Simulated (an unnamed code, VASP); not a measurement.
**TaS2: VASP beside the unnamed code**

One calculation is typed for both programs; each brings its own data sets. How far apart do they land? The cell is taken from a series of runs on this material, whose earlier steps may have relaxed, scaled, displaced or heated it; both programs get it as it stands.

Calculated with the unnamed code; plane waves, with VASP 6.6.1 beside it; PBEsol with D3(BJ).

## Step 1: Set-up

The structure is trigonal, space group R3m (No. 160). The conventional cell has a = 3.257 Å, b = 3.257 Å, c = 17.241 Å, α = 90.00°, β = 90.00°, γ = 120.00°. Ta has 6 S at 2.44 to 2.45 Å nearest. Nearest to S lie 3 Ta at 2.45 Å. Nearest to S lie 3 Ta at 2.44 Å. Farther neighbours and most contacts between anions are not listed.

As a file:

```cif
data_structure
_symmetry_space_group_name_H-M 'P 1'
_symmetry_Int_Tables_number 1
_cell_length_a 6.0470
_cell_length_b 6.0470
_cell_length_c 6.0470
_cell_angle_alpha 31.249
_cell_angle_beta 31.249
_cell_angle_gamma 31.249
_cell_volume 52.81
loop_
_atom_site_label
_atom_site_type_symbol
_atom_site_fract_x
_atom_site_fract_y
_atom_site_fract_z
_atom_site_occupancy
Ta1 Ta 0.83340 0.83340 0.83340 1
S2 S 0.40916 0.40916 0.40916 1
S3 S 0.59043 0.59043 0.59043 1
```

## Step 2: unnamed code: relaxation of cell and atoms, PBEsol with D3(BJ)

The unnamed code runs on its default PAW (the set named soft_2) files.

The relaxed volume is the usual yardstick between codes: in a stiff, nearly cubic crystal its relative difference is about their pressure difference at one cell divided by the bulk modulus.

input.yaml reads:

```yaml
crystal:
  lattice:
    - [1.6286436251, 0.9402978354, 5.7471348009]
    - [-1.6286436251, 0.9402978354, 5.7471348009]
    - [0.0, -1.8805956708, 5.7471348009]
  atoms:
    - { symbol: Ta, position: [0.8334036096, 0.8334036096, 0.8334036096] }
    - { symbol: S, position: [0.4091627776, 0.4091627776, 0.4091627776] }
    - { symbol: S, position: [0.5904336128, 0.5904336128, 0.5904336128] }
kpoints:
  mp_grid: { grid: [18, 18, 18] }
hamiltonian:
  xc: pbesol
  dispersion: d3bj
scf:
  occupations: { method: gaussian, width: 0.1 }
output:
  forces: true
  stress: true
  eigenvalues: true
relax:
  adjacent_minimum: "off"
  f_tol: 0.005
  max_steps: 80
  cell: { stress_tol: 0.05 }
```

The run is started by

```
dft run input.yaml --threads 8 --pin off --max-ram 14336MiB --backend cpu --events-out ev --progress --plain --runs-dir out
```

Numbers of over 12 decimals in the logs are rounded to 6 here.

Output:

```text
basis.fft_grid_basis auto: the FFT boxes are laid along the combinations [[1, 0, -1], [0, 1, -1], [0, 0, 1]] of the cell's own vectors, 3.257, 3.257 and 6.047 Å long. The dense box has 24×24×45 points. Along the cell's own vectors, as sized, it would have 45×45×45, 3.52 times as many. Of the 6 symmetry operations that the crystal satisfies within crystal.symmetry.tolerance (time reversal apart; of a slab, those that  [...]
Engine: dft, x86_64-unknown-linux-gnu
Pseudopotentials: kind: paw
Pseudopotential: Ta, paw, valence charge 13, recommended cutoff 420 eV (normal), Ta.paw
Pseudopotential: S, paw, valence charge 6, recommended cutoff 420 eV (normal), S.paw
Functional definition: PBEsol
  exchange = pbesol_x
  correlation = pbesol_c
Crystal: 3 atoms, lattice volume = 52.807 Å³
Basis set: ecut = 420 eV, 1051 PW (Γ), FFT grids on a1−a3, a2−a3, a3, exchange–correlation on 48×48×90 points (8 copies of the dense FFT grid, shifted against one another)
Bands: 17, of which v1, the nominal top of the filled ones, is band 13 counted from 1 (12 counted from 0)
Symmetry: 6 space group operations
Space group: R3m (ITA 160), of the structure as read, at distance tolerance 3.8e-5 Å
k-points: 580 of 5832 (time reversal used)
Non-local potential: Ta, projectors of the file, l = 0: 3, l = 1: 2, l = 2: 2, l = 3: 1
Non-local potential: S, projectors of the file, l = 0: 2, l = 1: 2, l = 2: 2
PAW form: soft (Blöchl's): semilocal exchange-correlation on the pseudo side does not see the compensation charge
PAW frozen core: Ta, regenerated for the run's functional, and the local potential with it (the file was generated under x = pbe(κ = 0.804, μ = 0.219515), c = pbe(β = 0.066725))
PAW frozen core: S, regenerated for the run's functional, and the local potential with it (the file was generated under x = pbe(κ = 0.804, μ = 0.219515), c = pbe(β = 0.066725))
PAW one-centre angular grid: Ta, 590 points (default); XC on 64 Gauss nodes
PAW one-centre angular grid: S, 110 points (default); XC on 64 Gauss nodes
Initial density: superposition of atomic densities (neutral atoms: chi_scale 0, normalization atom), corrected by the library's trained network
Initial wavefunctions: pseudopotential atomic-orbital guess
Functional: x = pbesol(κ = 0.804, μ = 0.123457), c = pbesol(β = 0.046)
SCF iter   1: F=—  HF=-11580.828514 eV  |F-HF|=—  |Δ(HF+E_count)|=         —  Δρ=6.54e-3  dr2=3.19e-2  ethr=1.77e-3  ⟨swp⟩=5.2  Hψ=53902  notcnv=0
preconditioner: auto → Kerker (q_TF=auto, 2.409 Å⁻¹)  [metal: Δε(μ)=0.006 eV  Ē_g=8.995 eV  σ=0.100 eV  W_gap=0.03  n_scr=16 (ndim 8)  ℏωp=21.1 eV  f_vac=0.002  D(μ)=2.30/eV (n_scr^D=22)]
SCF iter   2: F=—  HF=-11580.825461 eV  |F-HF|=—  |Δ(HF+E_count)|=   3.05e-3  Δρ=2.92e-3  dr2=3.55e-3  ethr=1.27e-4  ⟨swp⟩=1.0  Hψ=14500  notcnv=0
SCF iter   3: F=—  HF=-11580.825995 eV  |F-HF|=—  |Δ(HF+E_count)|=   5.35e-4  Δρ=1.02e-3  dr2=5.11e-4  ethr=1.42e-5  ⟨swp⟩=2.1  Hψ=14753  notcnv=0
SCF iter   4: F=—  HF=-11580.826057 eV  |F-HF|=—  |Δ(HF+E_count)|=   6.15e-5  Δρ=1.63e-4  dr2=4.79e-5  ethr=2.04e-6  ⟨swp⟩=2.1  Hψ=13742  notcnv=0
SCF iter   5: F=—  HF=-11580.826054 eV  |F-HF|=—  |Δ(HF+E_count)|=   2.32e-6  Δρ=4.75e-5  dr2=3.00e-6  ethr=1.92e-7  ⟨swp⟩=2.5  Hψ=13687  notcnv=0
SCF iter   6: F=—  HF=-11580.826055 eV  |F-HF|=—  |Δ(HF+E_count)|=   7.49e-7  Δρ=1.26e-5  dr2=1.26e-7  ethr=1.20e-8  ⟨swp⟩=2.0  Hψ=13595  notcnv=0
SCF iter   7: F=-11580.826055 eV  HF=-11580.826055 eV  |F-HF|=1.48e-9  |Δ(HF+E_count)|=   4.16e-8  Δρ=3.31e-6  dr2=7.14e-9  ethr=4.00e-10  ⟨swp⟩=5.3  Hψ=34103  notcnv=0
SCF 1 converged in 7 iterations: F = -11580.826055 eV  dr2 = 7.14e-9
  greatest PAW one-centre occupation: 1.000 electrons in one spin orbital (limit 2), on the Ta atom at site 0 (counted from 0), in its partial waves of l = 0
relax step   1: F+E_penalty+E_count = -11580.82605527 eV  Δ(F+E_penalty+E_count) = +0.000e0 eV  max|allowed force component| = 1.634e-3 eV/Å  Δτ_max = 0.0000 Å  P = -0.013 GPa  Ω = 52.807 Å³  (7 SCF iters, dr2 threshold 1.00e-7 eV, accepted)
Initial density: handed on by an earlier stage of this run
Initial wavefunctions: pseudopotential atomic-orbital guess (no wavefunctions were taken with the density)
iter 1 solved again at ethr=2.68e-7 eV; its pass at ethr=3.10e-3 eV (dr2=6.69e-5 eV) is discarded
SCF iter   1: F=—  HF=-11580.826061 eV  |F-HF|=—  |Δ(HF+E_count)|=         —  Δρ=3.41e-6  dr2=7.70e-9  ethr=2.68e-7  ⟨swp⟩=3.0  Hψ=81456  notcnv=0
eigensolver tolerance schedule: the retry pair's looser diagonalisation over-reported the residual by 8683.19 of it (diagonalisation noise at 2.99 of the residual, at the tolerance the schedule requests for it); recorded, not acted on — ethr = c·dr2/N_el stays at c = 1.0e-1
preconditioner: auto → Kerker (q_TF=auto, 2.409 Å⁻¹)  [metal: Δε(μ)=0.005 eV  Ē_g=9.036 eV  σ=0.100 eV  W_gap=0.03  n_scr=16 (ndim 8)  ℏωp=21.1 eV  f_vac=0.001  D(μ)=2.28/eV (n_scr^D=22)]
SCF iter   2: F=—  HF=-11580.826055 eV  |F-HF|=—  |Δ(HF+E_count)|=   5.30e-6  Δρ=2.13e-6  dr2=2.83e-9  ethr=3.08e-11  ⟨swp⟩=3.1  Hψ=20016  notcnv=0
SCF iter   3: F=—  HF=-11580.826055 eV  |F-HF|=—  |Δ(HF+E_count)|=   1.68e-9  Δρ=8.81e-7  dr2=6.16e-10  ethr=1.13e-11  ⟨swp⟩=2.6  Hψ=14455  notcnv=0
SCF iter   4: F=—  HF=-11580.826055 eV  |F-HF|=—  |Δ(HF+E_count)|=  2.64e-10  Δρ=3.35e-7  dr2=1.33e-10  ethr=2.47e-12  ⟨swp⟩=2.4  Hψ=13884  notcnv=0
SCF iter   5: F=-11580.826055 eV  HF=-11580.826055 eV  |F-HF|=7.28e-12  |Δ(HF+E_count)|=  3.64e-11  Δρ=1.44e-7  dr2=2.59e-11  ethr=1.00e-12  ⟨swp⟩=5.0  Hψ=45328  notcnv=0
SCF 2 converged in 5 iterations: F = -11580.826055 eV  dr2 = 2.59e-11
relax step   2: F+E_penalty+E_count = -11580.82605527 eV  Δ(F+E_penalty+E_count) = -1.904e-9 eV  max|allowed force component| = 1.647e-3 eV/Å  Δτ_max = 0.0000 Å  P = -0.013 GPa  Ω = 52.807 Å³  stress off target by 2.21e-2 GPa  SCF on the basis re-selected at this cell (its energy is not comparable with the rows above)  (5 SCF iters)
basis re-selected at this cell: Δ(F+E_penalty+E_count) = -1.904e-9 eV, ΔP = +0.000 GPa vs the last step (what re-selecting the basis moved, of the pressure what is left beyond the Pulay correction that the steps carried, after the strain that the cell walked since its last selection, with what the two solves' SCF thresholds leave and, on support functions, any second-order correction that the steps lacked; it is no m [...]
SCF converged after 5 iterations
Free energy (F): -11580.826055 eV
Harris-Foulkes:  -11580.826055 eV  (|F-HF|=7.28e-12)
Internal energy: -11580.814638 eV  (E = F + TS)
E sigma→0 (E₀):  -11580.820347 eV
Entropy (-TS):   -0.011417 eV (-3.806 meV/atom)
Fermi energy:    10.982666 eV
--- Per-component energies (eV) ---
  E_band       = -155.879817
  E_kinetic    = 583.262423
  E_local      = -1244.822964  (includes V_loc(G=0)·N_el)
  E_nonlocal   = 74.747425
  E_hartree    = 468.825377
  E_xc         = -411.055503
  E_vxc        = -380.944540  (∫ρ·V_xc dr)
  E_paw        = -9441.259182  (= ΣΔE_a)
  E_vpaw       = -125.773148  (= ΣTr[D̂ρ^β])
  E_aug_tail   = 0.000140  (compensation charges beyond the density's cutoff)
  E_ewald      = -1609.620034
  E_disp       = -1.229866  (pairwise vdW)
  E_core_change = 0.337545  (= ΣΔE_core)
  E_smearing   = -0.011417  (= −TS)
  E_closure    = -0.000000  (closes the sum)
  Σ components = -11580.826055   (vs F -11580.826055, Δ=0.00e0)
--- Forces (eV/Å), atoms counted from 1 ---
  atom   1  Ta    -0.00000000    -0.00000000    -0.00041527
  atom   2  S      0.00000000     0.00000000    -0.00123270
  atom   3  S      0.00000000    -0.00000000     0.00164670
  max |Σ_I F_I| component: 1.26e-6 eV/Å
--- Stress (GPa, compression-positive) ---
       -0.008479       0.000000       0.000000
        0.000000      -0.008479      -0.000000
        0.000000      -0.000000      -0.022125
  P = ⅓ Tr σ = -0.0130 GPa (-0.130 kbar)
--- Band table (eV; the first three rows and the last of 580) ---
  k-point 0: bands = [... 9 lower, 9.7164, 9.7164, 11.2319, 11.5052, 14.2624, 14.2624, 14.6822, 14.6822]
  k-point 1: bands = [... 9 lower, 9.5760, 9.6318, 11.1610, 11.5384, 14.2692, 14.3512, 14.5531, 14.6695]
  k-point 2: bands = [... 9 lower, 9.2096, 9.4089, 10.9996, 11.5272, 14.1414, 14.4835, 14.4889, 14.7349]
  k-point 579: bands = [... 9 lower, 8.5614, 9.8512, 9.8512, 12.7958, 14.2548, 14.2548, 14.5497, 14.5497]
--- Relaxed structure (1 steps of the walk, 1 accepted, 1 SCFs on fresh bases) ---
  F+E_penalty+E_count = -11580.82605527 eV   max|allowed force component| = 1.647e-3 eV/Å   (the final SCF, on the basis selected at the relaxed cell)
  cell:  # Å, volume = 52.8073 Å³
    - [1.628644, 0.940298, 5.7471348009]
    - [-1.628644, 0.940298, 5.7471348009]
    - [0.0, -1.880596, 5.7471348009]
  atoms:
    - { symbol: Ta, position: [0.833404, 0.833404, 0.833404] }
    - { symbol: S, position: [0.4091627776, 0.4091627776, 0.409163] }
    - { symbol: S, position: [0.590434, 0.590434, 0.5904336128] }
```

Run time: 4.8 s. Hardware: 8 threads of AMD EPYC 9R45 (Zen 5), shared host; peak memory 0.97 GiB.

[end of part 1 of 2]

[Lines on the potential files, build, host, timing and source positions are cut from VASP's logs without a mark.]

[Logs are printed without paths, hosts, clocks, repeated set-up lines and the standing remarks that a program may print on its own settings, such as how far it seeks lower states.]

[Hosts, paths, dates, database ids (printed as entryN), source tags and the programs' standing remarks are cut or masked in the printed files.]

[VASP runs that did not converge can be left out without a line of their own.]
